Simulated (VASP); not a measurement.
# Mg2FeH6 (Fm-3m) in VASP: further runs, part 2 of 2

VASP 6.6.1.

### 3 Single point, r2SCAN (6.50 Å³/atom)

This run uses another cell than the first one, of 6.50 Å³/atom.

Contents of POSCAR:

```
Mg2FeH6
1.0
    0.0000000000      3.0811349193      3.0811349193
    3.0811349193      0.0000000000      3.0811349193
    3.0811349193      3.0811349193      0.0000000000
Mg Fe H
2 1 6
Direct
    0.2500000000      0.2500000000      0.2500000000
    0.7500000000      0.7500000000      0.7500000000
    0.0000000000      0.0000000000      0.0000000000
    0.7517530296      0.2482469704      0.2482469704
    0.2482469704      0.7517530296      0.2482469704
    0.2482469704      0.7517530296      0.7517530296
    0.7517530296      0.2482469704      0.7517530296
    0.2482469704      0.2482469704      0.7517530296
    0.7517530296      0.7517530296      0.2482469704
```

Contents of INCAR.step1:

```
PREC = Accurate
ENCUT = 520
ISMEAR = 0
SIGMA = 0.02
LREAL = F
LASPH = T
NELM = 100
NBANDS = 19
GGA = PE
ALGO = Normal
EDIFF = 1E-4
LWAVE = T
LCHARG = F
```

Contents of INCAR.step2:

```
PREC = Accurate
ENCUT = 520
EDIFF = 1E-7
ISMEAR = 0
SIGMA = 0.02
LREAL = F
LASPH = T
NELM = 100
ALGO = Normal
ISIF = 2
LWAVE = F
LCHARG = F
METAGGA = R2SCAN
LMIXTAU = T
NBANDS = 19
ISTART = 1
```

Contents of KPOINTS:

```
regular mesh
0
Gamma
  8 8 8
```

Potentials or basis: VASP PAW PBE potentials, release 64 (Mg, Fe, H).

Launch:

```console
$ cat potpaw_PBE.64/Mg/POTCAR potpaw_PBE.64/Fe/POTCAR potpaw_PBE.64/H/POTCAR > POTCAR
$ cp INCAR.step1 INCAR
$ mpirun -np 1 vasp_std > vasp.out
$ cp INCAR.step2 INCAR
$ mpirun -np 1 vasp_std > vasp.out
```

OUTCAR:

```text
PREC = Accurate
   ENCUT = 520
   EDIFF = 1E-7
   ISMEAR = 0
   LREAL = F
   LASPH = T
   NELM = 100
   ISIF = 2
   METAGGA = R2SCAN
   ISTART = 1

 ion  position               nearest neighbor table
   1  0.250  0.250  0.250-   4 2.18   7 2.18   9 2.18   5 2.18   6 2.18   9 2.18   6 2.18   7 2.18
                             8 2.18   4 2.18   5 2.18   8 2.18   3 2.67   3 2.67   3 2.67   3 2.67
   2  0.750  0.750  0.750-   6 2.18   7 2.18   9 2.18   4 2.18   5 2.18   9 2.18   4 2.18   7 2.18
                             8 2.18   5 2.18   6 2.18   8 2.18   3 2.67   3 2.67   3 2.67   3 2.67
   3  0.000  0.000  0.000-   4 1.53   5 1.53   6 1.53   7 1.53   8 1.53   9 1.53   2 2.67   2 2.67
                             1 2.67   2 2.67   2 2.67   1 2.67   1 2.67   1 2.67
   4  0.752  0.248  0.248-   3 1.53   2 2.18   1 2.18   2 2.18   1 2.18
   5  0.248  0.752  0.248-   3 1.53   2 2.18   1 2.18   2 2.18   1 2.18
   6  0.248  0.752  0.752-   3 1.53   2 2.18   2 2.18   1 2.18   1 2.18
   7  0.752  0.248  0.752-   3 1.53   2 2.18   2 2.18   1 2.18   1 2.18
   8  0.248  0.248  0.752-   3 1.53   2 2.18   1 2.18   2 2.18   1 2.18
   9  0.752  0.752  0.248-   3 1.53   2 2.18   2 2.18   1 2.18   1 2.18

  LATTYP: Found a face centered cubic cell.
 ALAT       =     6.1622698386

  Lattice vectors:

 A1 = (   0.0000000000,   3.0811349193,   3.0811349193)
 A2 = (   3.0811349193,   0.0000000000,   3.0811349193)
 A3 = (   3.0811349193,   3.0811349193,   0.0000000000)

Analysis of symmetry for initial positions (statically):
=====================================================================
 Subroutine PRICEL returns:
 Original cell was already a primitive cell.

 Routine SETGRP: Setting up the symmetry group for a
 face centered cubic supercell.

 Subroutine GETGRP returns: Found 48 space group operations
 (whereof 48 operations were pure point group operations)
 out of a pool of 48 trial point group operations.

The static configuration has the point symmetry O_h .

Analysis of symmetry for dynamics (positions and initial velocities):
=====================================================================
 Subroutine PRICEL returns:
 Original cell was already a primitive cell.

 Routine SETGRP: Setting up the symmetry group for a
 face centered cubic supercell.

 Subroutine GETGRP returns: Found 48 space group operations
 (whereof 48 operations were pure point group operations)
 out of a pool of 48 trial point group operations.

The dynamic configuration has the point symmetry O_h .

 Subroutine INISYM returns: Found 48 space group operations
 (whereof 48 operations are pure point group operations),
 and found     1 'primitive' translations

----------------------------------------------------------------------------------------

                                     Primitive cell

  volume of cell :      58.5008

  direct lattice vectors                    reciprocal lattice vectors
     0.000000000  3.081134919  3.081134919    -0.162277866  0.162277866  0.162277866
     3.081134919  0.000000000  3.081134919     0.162277866 -0.162277866  0.162277866
     3.081134919  3.081134919  0.000000000     0.162277866  0.162277866 -0.162277866

  length of vectors
     4.357382790  4.357382790  4.357382790     0.281073509  0.281073509  0.281073509

  position of ions in fractional coordinates (direct lattice)
     0.250000000  0.250000000  0.250000000
     0.750000000  0.750000000  0.750000000
[... 74 lines left out ...]
   number of dos      NEDOS =    301   number of ions     NIONS =      9
   total plane-waves  NPLWV =  32768
   dimension x,y,z NGX =    32 NGY =   32 NGZ =   32
   dimension x,y,z NGXF=    64 NGYF=   64 NGZF=   64
   ions per type =               2   1   6
   NGX,Y,Z   is equivalent  to a cutoff of  12.21, 12.21, 12.21 a.u.
   NGXF,Y,Z  is equivalent  to a cutoff of  24.42, 24.42, 24.42 a.u.
 SYSTEM =  unknown system
   PREC   = accura    normal or accurate (medium, high low for compatibility)
   ISTART =      1    job   : 0-new  1-cont  2-samecut
   ICHARG =      0    charge: 1-file 2-atom 10-const
   ISPIN  =      1    spin polarized calculation?
   LNONCOLLINEAR =      F non collinear calculations
   LSORBIT =      F    spin-orbit coupling
   LASPH  =      T    aspherical Exc in radial PAW
   ENCUT  =  520.0 eV  38.22 Ry    6.18 a.u.   8.10  8.10  8.10*2*pi/ulx,y,z
   NELM   =    100;   NELMIN=  2; NELMDL=  0     # of ELM steps
   EDIFF  = 0.1E-06   stopping-criterion for ELM
   LREAL  =      F    real-space projection
   EDIFFG = 0.1E-05   stopping-criterion for IOM
   NSW    =      0    number of steps for IOM
   IBRION =     -1    ionic relax: 0-MD 1-quasi-New 2-CG
   NFREE  =      0    steps in history (QN), initial steepest desc. (CG)
   ISIF   =      2    stress and relaxation
   ISYM   =      2    0-nonsym 1-usesym 2-fastsym
   POTIM  = 0.5000    time-step for ionic-motion
   TEBEG  =    0.0;   TEEND  =   0.0 temperature during run
   PSTRESS=    0.0 pullay stress
   NELECT =      18.0000    total number of electrons
   NUPDOWN=      -1.0000    fix difference up-down
   EMIN   =  10.00;   EMAX   =-10.00  energy-range for DOS
   EFERMI =   0.00;   METHOD = LEGACY
   ISMEAR =     0;   SIGMA  =   0.02  broadening in eV -4-tet -1-fermi 0-gaus
   EFERMI_NEDOS =   21; number of points for ismear=-14 and -15
   IALGO  =     38    algorithm
   IMIX   =      4    mixing-type and parameters
     AMIX     =   0.40;   BMIX     =  1.00
     AMIX_MAG =   1.60;   BMIX_MAG =  1.00
  volume/ion in A,a.u.               =       6.50        43.86
  Fermi-wavevector in a.u.,A,eV,Ry     =   1.105210  2.088545 16.619380  1.221490
  Thomas-Fermi vector in A             =   2.241694
   LORBIT       =      0    0 simple, 1 ext, 2 COOP (PROOUT), +10 PAW based schemes
   METAGGA = R2SCAN    functional components
   LHFCALC =     F    Hartree Fock is set to
   AEXX    =    0.0000 exact exchange contribution
   IVDW    =     0    specifies the selected vdW correction
   LEPSILON=     F    determine dielectric tensor
   LRPA    =     F    only Hartree local field effects (RPA)
 non-spin polarized calculation
 Gauss-broadening in eV      SIGMA  =   0.02
  energy-cutoff  :      520.00
  volume of cell :       58.50
 maximum number of plane-waves:      1604
   NGX = 17   NGY = 17   NGZ = 17

 number of electron      18.0000009 magnetization

 Free energy of the ion-electron system (eV)
  ---------------------------------------------------
  ext. energy  EPLUGINS =         0.00000000
  ---------------------------------------------------
  free energy    TOTEN  =       -46.12359927 eV

  energy without entropy =      -46.12359927  energy(sigma->0) =      -46.12359927

 E-fermi :   2.8127     XC(G=0): -11.1527

 val. band max:        2.7241311817   @ k =  -0.2500   0.5000   0.2500
 cond. band min:       5.2591683506   @ k =   0.5000   0.5000   0.0000
 fundamental gap:      2.5350371689
 Fermi energy:         2.8126530388

 k-point     1 :       0.0000    0.0000    0.0000
  band No.  band energies     occupation
      1      -7.6717      2.00000
      2      -0.5457      2.00000
      3      -0.5457      2.00000
      4       0.3806      2.00000
      5       0.3806      2.00000
      6       0.3806      2.00000
[... 505 lines left out ...]
      6       0.7004      2.00000
[... 11 lines left out ...]
     18      16.9229      0.00000
     19      16.9882      0.00000

 [... further k-points ...]

------------------------ aborting loop because EDIFF is reached ----------------------------------------

  FORCE on cell =-STRESS in cart. coord.  units (eV):
  Direction    XX          YY          ZZ          XY          YZ          ZX
  --------------------------------------------------------------------------------------
  -------------------------------------------------------------------------------------
  Total        3.3738429      3.3738429      3.3738429      0.0000000      0.0000000     -0.0000000
  in kB       92.4002817     92.4002817     92.4002817      0.0000000      0.0000000     -0.0000000
  external PRESSURE =      92.4002817 kB  Pullay stress =       0.0000000 kB

 VOLUME and BASIS-vectors are now :
 -----------------------------------------------------------------------------
  energy-cutoff  :      520.00
  volume of cell :       58.50
      direct lattice vectors                 reciprocal lattice vectors
     0.000000000  3.081134919  3.081134919    -0.162277866  0.162277866  0.162277866
     3.081134919  0.000000000  3.081134919     0.162277866 -0.162277866  0.162277866
     3.081134919  3.081134919  0.000000000     0.162277866  0.162277866 -0.162277866

 POSITION                                       TOTAL-FORCE (eV/Angst)
 -----------------------------------------------------------------------------------
      1.54057      1.54057      1.54057        -0.000000     -0.000000      0.000000
      4.62170      4.62170      4.62170         0.000000      0.000000      0.000000
      0.00000      0.00000      0.00000         0.000000     -0.000000      0.000000
      1.52976      3.08113      3.08113         0.040208     -0.000000      0.000000
      3.08113      1.52976      3.08113         0.000000      0.040208      0.000000
      4.63251      3.08113      3.08113        -0.040208     -0.000000      0.000000
      3.08113      4.63251      3.08113         0.000000     -0.040208      0.000000
      3.08113      3.08113      1.52976         0.000000     -0.000000      0.040208
      3.08113      3.08113      4.63251         0.000000     -0.000000     -0.040208
 -----------------------------------------------------------------------------------
    total drift:                                0.000000     -0.000000     -0.000000

  FREE ENERGIE OF THE ION-ELECTRON SYSTEM (eV)
  ---------------------------------------------------
  free  energy   TOTEN  =       -46.1235992743 eV

  energy  without entropy=      -46.1235992743  energy(sigma->0) =      -46.12359927
```

Run time: 1.9 min. Hardware: 1 thread of Intel Xeon 6975P-C (Granite Rapids), shared host; peak memory 0.21 GiB.

Results:

```yaml
Free_energy: -46.1236 eV
Pressure: 9.2 GPa
Largest_force: 0.040 eV/Å
Band_gap_on_the_k_mesh: 2.54 eV
```

Forces in eV/Å, atoms in the order of the input:
```
Mg   0.000  0.000  0.000
Mg   0.000  0.000  0.000
Fe   0.000  0.000  0.000
H    0.040  0.000  0.000
H    0.000  0.040  0.000
H   -0.040  0.000  0.000
H    0.000 -0.040  0.000
H    0.000  0.000  0.040
H    0.000  0.000 -0.040
```

Caveat: the cell stands under pressure; the PAW data sets were made with another functional, which shifts forces and pressure a little. Spin polarisation is off, so any magnetic state and its effect on volume and gap are missing.

### 4 Single point, r2SCAN (6.71 Å³/atom)

This run uses another cell than the first one, of 6.71 Å³/atom.

Contents of POSCAR:

```
Mg2FeH6
1.0
    0.0000000000      3.1146281403      3.1146281403
    3.1146281403      0.0000000000      3.1146281403
    3.1146281403      3.1146281403      0.0000000000
Mg Fe H
2 1 6
Direct
    0.2500000000      0.2500000000      0.2500000000
    0.7500000000      0.7500000000      0.7500000000
    0.0000000000      0.0000000000      0.0000000000
    0.7535700430      0.2464299570      0.2464299570
    0.2464299570      0.7535700430      0.2464299570
    0.2464299570      0.7535700430      0.7535700430
    0.7535700430      0.2464299570      0.7535700430
    0.2464299570      0.2464299570      0.7535700430
    0.7535700430      0.7535700430      0.2464299570
```

Contents of INCAR.step1:

```
SYSTEM = Mg2FeH6
PREC     = Accurate       ! precision mode
ENCUT    = 520            ! plane-wave cutoff, eV
ISMEAR   = 0              ! smearing method
SIGMA    = 0.02           ! smearing width, eV
LREAL    = .FALSE.        ! projectors in reciprocal space
LASPH    = .TRUE.         ! aspherical terms in the spheres
NELM     = 60             ! most SCF steps
NBANDS   = 19             ! bands
GGA      = PE             ! functional
ALGO     = Normal         ! electronic algorithm
EDIFF    = 1E-4           ! SCF threshold, eV
LWAVE    = .TRUE.         ! write WAVECAR
LCHARG   = .FALSE.        ! write CHGCAR
```

Contents of INCAR.step2:

```
SYSTEM = Mg2FeH6
PREC     = Accurate       ! precision mode
ENCUT    = 520            ! plane-wave cutoff, eV
EDIFF    = 1E-6           ! SCF threshold, eV
ISMEAR   = 0              ! smearing method
SIGMA    = 0.02           ! smearing width, eV
LREAL    = .FALSE.        ! projectors in reciprocal space
LASPH    = .TRUE.         ! aspherical terms in the spheres
NELM     = 60             ! most SCF steps
ALGO     = Normal         ! electronic algorithm
ISIF     = 2              ! what is computed and relaxed
LWAVE    = .FALSE.        ! write WAVECAR
LCHARG   = .FALSE.        ! write CHGCAR
METAGGA  = R2SCAN         ! meta-GGA
LMIXTAU  = .TRUE.       
NBANDS   = 19             ! bands
ISTART   = 1
```

Contents of KPOINTS:

```
Automatic mesh
0
G
  8 8 8
  0 0 0
```

Launch:

```console
$ cat potpaw_PBE.64/Mg/POTCAR potpaw_PBE.64/Fe/POTCAR potpaw_PBE.64/H/POTCAR > POTCAR
$ cp INCAR.step1 INCAR
$ mpirun -np 1 vasp_std > vasp.out
$ cp INCAR.step2 INCAR
$ mpirun -np 1 vasp_std > vasp.out
```

Run time: 2.4 min. Hardware: 1 thread of Intel Xeon 6975P-C (Granite Rapids), shared host; peak memory 0.23 GiB.

The run converged. Its results:

```yaml
Free_energy: -46.2121 eV
Pressure: 5.5 GPa
Largest_force: 0.037 eV/Å
Band_gap_on_the_k_mesh: 2.50 eV
```

Forces in eV/Å, atoms in the order of the input:
```
Mg   0.000  0.000  0.000
Mg   0.000  0.000  0.000
Fe   0.000  0.000  0.000
H    0.037  0.000  0.000
H    0.000  0.037  0.000
H   -0.037  0.000  0.000
H    0.000 -0.037  0.000
H    0.000  0.000  0.037
H    0.000  0.000 -0.037
```

Levels at points of the mesh, in eV from the valence-band top:
```csv
k point,band 5,band 6,band 7,band 8,band 9,band 10,band 11,band 12,band 13,band 14
"(0.00, 0.00, 0.00)",-2.34,-2.34,-0.78,-0.78,-0.78,6.16,6.16,6.16,6.16,6.16
"(0.50, 0.00, 0.00)",-1.91,-1.91,-0.47,-0.28,-0.28,4.20,4.20,4.85,6.27,8.51
"(0.50, 0.50, 0.00)",-3.81,-2.78,-1.37,0.00,0.00,2.50,4.64,7.15,9.44,10.39
```

Caveat: the cell stands under pressure; the PAW data sets were made with another functional, which shifts forces and pressure a little.

### 5 Single point, r2SCAN (6.93 Å³/atom)

This run uses another cell than the first one, of 6.93 Å³/atom.

Contents of POSCAR:

```
Mg2FeH6
1.0
    0.0000000000      3.1474161091      3.1474161091
    3.1474161091      0.0000000000      3.1474161091
    3.1474161091      3.1474161091      0.0000000000
Mg Fe H
2 1 6
Direct
    0.2500000000      0.2500000000      0.2500000000
    0.7500000000      0.7500000000      0.7500000000
    0.0000000000      0.0000000000      0.0000000000
    0.7553330525      0.2446669475      0.2446669475
    0.2446669475      0.7553330525      0.2446669475
    0.2446669475      0.7553330525      0.7553330525
    0.7553330525      0.2446669475      0.7553330525
    0.2446669475      0.2446669475      0.7553330525
    0.7553330525      0.7553330525      0.2446669475
```

Contents of INCAR.step1:

```
ALGO = Normal
EDIFF = 1E-4
ENCUT = 520
GGA = PE
ISMEAR = 0
LASPH = True
LCHARG = False
LREAL = False
LWAVE = True
NBANDS = 19
NELM = 100
PREC = Accurate
SIGMA = 0.02
```

Contents of INCAR.step2:

```
ALGO = Normal
EDIFF = 1E-6
ENCUT = 520
ISIF = 2
ISMEAR = 0
ISTART = 1
LASPH = True
LCHARG = True
LELF = True
LMIXTAU = True
LREAL = False
LVHAR = True
LWAVE = False
METAGGA = R2SCAN
NBANDS = 19
NELM = 100
PREC = Accurate
SIGMA = 0.02
```

Contents of KPOINTS:

```
k-points
0
Gamma
  8 8 8
```

Launch:

```console
$ cat potpaw_PBE.64/Mg/POTCAR potpaw_PBE.64/Fe/POTCAR potpaw_PBE.64/H/POTCAR > POTCAR
$ cp INCAR.step1 INCAR
$ mpirun -np 1 vasp_std > vasp.out
$ cp INCAR.step2 INCAR
$ mpirun -np 1 vasp_std > vasp.out
```

Wall time 2.6 min (1 thread of Intel Xeon 6975P-C (Granite Rapids), shared host); peak memory 0.23 GiB.

The run converged. Its results:

- Free energy: -46.2593 eV
- Pressure: 2.4 GPa
- Largest force: 0.034 eV/Å
- Band gap on the k mesh: 2.47 eV

Forces in eV/Å, atoms in the order of the input:
```
Mg   0.000  0.000  0.000
Mg   0.000  0.000  0.000
Fe   0.000  0.000  0.000
H    0.034  0.000  0.000
H    0.000  0.034  0.000
H   -0.034  0.000  0.000
H    0.000 -0.034  0.000
H    0.000  0.000  0.034
H    0.000  0.000 -0.034
```

Levels at points of the mesh, in eV from the valence-band top:
| k point | band 6 | band 7 | band 8 | band 9 | band 10 | band 11 | band 12 | band 13 |
| --- | --- | --- | --- | --- | --- | --- | --- | --- |
| (0.00, 0.00, 0.00) | -2.33 | -0.75 | -0.75 | -0.75 | 6.01 | 6.01 | 6.01 | 6.03 |
| (0.50, 0.00, 0.00) | -1.95 | -0.46 | -0.27 | -0.27 | 4.13 | 4.13 | 4.78 | 6.03 |
| (0.50, 0.50, 0.00) | -2.78 | -1.33 | 0.00 | 0.00 | 2.47 | 4.48 | 6.99 | 9.12 |

Caveat: the PAW data sets were made with another functional, which shifts forces and pressure a little. A k mesh can miss the band edges.

### 6 Single point, r2SCAN

This run uses another cell than the first one, of 7.14 Å³/atom.

Contents of POSCAR:

```
Mg2FeH6
1.0
    0.0000000000      3.1795348184      3.1795348184
    3.1795348184      0.0000000000      3.1795348184
    3.1795348184      3.1795348184      0.0000000000
Mg Fe H
2 1 6
Direct
    0.2500000000      0.2500000000      0.2500000000
    0.7500000000      0.7500000000      0.7500000000
    0.0000000000      0.0000000000      0.0000000000
    0.7570326077      0.2429673923      0.2429673923
    0.2429673923      0.7570326077      0.2429673923
    0.2429673923      0.7570326077      0.7570326077
    0.7570326077      0.2429673923      0.7570326077
    0.2429673923      0.2429673923      0.7570326077
    0.7570326077      0.7570326077      0.2429673923
```

Contents of INCAR.step1:

```
  ALGO = Normal
  EDIFF = 1E-4
  ENCUT = 520
  GGA = PE
  ISMEAR = 0
  LASPH = True
  LCHARG = False
  LREAL = False
  LWAVE = True
  NBANDS = 19
  NELM = 100
  PREC = Accurate
  SIGMA = 0.02
```

Contents of INCAR.step2:

```
  ALGO = Normal
  EDIFF = 1E-6
  ENCUT = 520
  ISIF = 2
  ISMEAR = 0
  ISTART = 1
  LASPH = True
  LCHARG = False
  LMIXTAU = True
  LREAL = False
  LWAVE = False
  METAGGA = R2SCAN
  NBANDS = 19
  NELM = 100
  PREC = Accurate
  SIGMA = 0.02
```

KPOINTS is that of step 5.

Potentials or basis: VASP PAW PBE potentials, release 64 (Mg, Fe, H).

Launch:

```console
$ cat potpaw_PBE.64/Mg/POTCAR potpaw_PBE.64/Fe/POTCAR potpaw_PBE.64/H/POTCAR > POTCAR
$ cp INCAR.step1 INCAR
$ mpirun -np 1 vasp_std > vasp.out
$ cp INCAR.step2 INCAR
$ mpirun -np 1 vasp_std > vasp.out
```

Run time: 2.8 min. Hardware: 1 thread of Intel Xeon 6975P-C (Granite Rapids), shared host; peak memory 0.23 GiB.

The run converged. Its results:

```yaml
Free_energy: -46.2712 eV
Pressure: -0.4 GPa
Largest_force: 0.029 eV/Å
Band_gap_on_the_k_mesh: 2.44 eV
```

Forces in eV/Å, atoms in the order of the input:
```
Mg   0.000  0.000  0.000
Mg   0.000  0.000  0.000
Fe   0.000  0.000  0.000
H    0.029  0.000  0.000
H    0.000  0.029  0.000
H   -0.029  0.000  0.000
H    0.000 -0.029  0.000
H    0.000  0.000  0.029
H    0.000  0.000 -0.029
```

Levels at points of the mesh, in eV from the valence-band top:
```csv
k point,band 7,band 8,band 9,band 10,band 11,band 12
"(0.00, 0.00, 0.00)",-0.73,-0.73,-0.73,5.86,5.86,5.86
"(0.50, 0.00, 0.00)",-0.46,-0.26,-0.26,4.06,4.06,4.72
"(0.50, 0.50, 0.00)",-1.30,0.00,0.00,2.44,4.32,6.84
```

Caveat: the PAW data sets were made with another functional, which shifts forces and pressure a little. A k mesh can miss the band edges.

### 7 Summary

```csv
cell,gap on the mesh (eV),pressure (GPa),largest force (eV/Å)
"a = 4.309 Å, angles 60.0°, 9 atoms, atomic positions A",2.57,13.5,0.04
"a = 4.357 Å, angles 60.0°, 9 atoms, atomic positions B",2.54,9.2,0.04
"a = 4.405 Å, angles 60.0°, 9 atoms, atomic positions C",2.50,5.5,0.04
"a = 4.451 Å, angles 60.0°, 9 atoms, atomic positions D",2.47,2.4,0.03
"a = 4.497 Å, angles 60.0°, 9 atoms, atomic positions E",2.44,-0.4,0.03
```

Alike in all rows: task single point; level r2SCAN; potentials or basis VASP PAW PBE potentials, release 64 (Mg, Fe, H); no spin polarisation; k mesh 8 × 8 × 8; cutoff (eV) 520; smearing gaussian 0.02 eV.

Caveats: the PAW data sets were made with another functional, which shifts forces and pressure a little; the cell stands under pressure (at least some runs).

Total energies depend on the potentials used, so only differences within one code and one set of settings carry meaning.
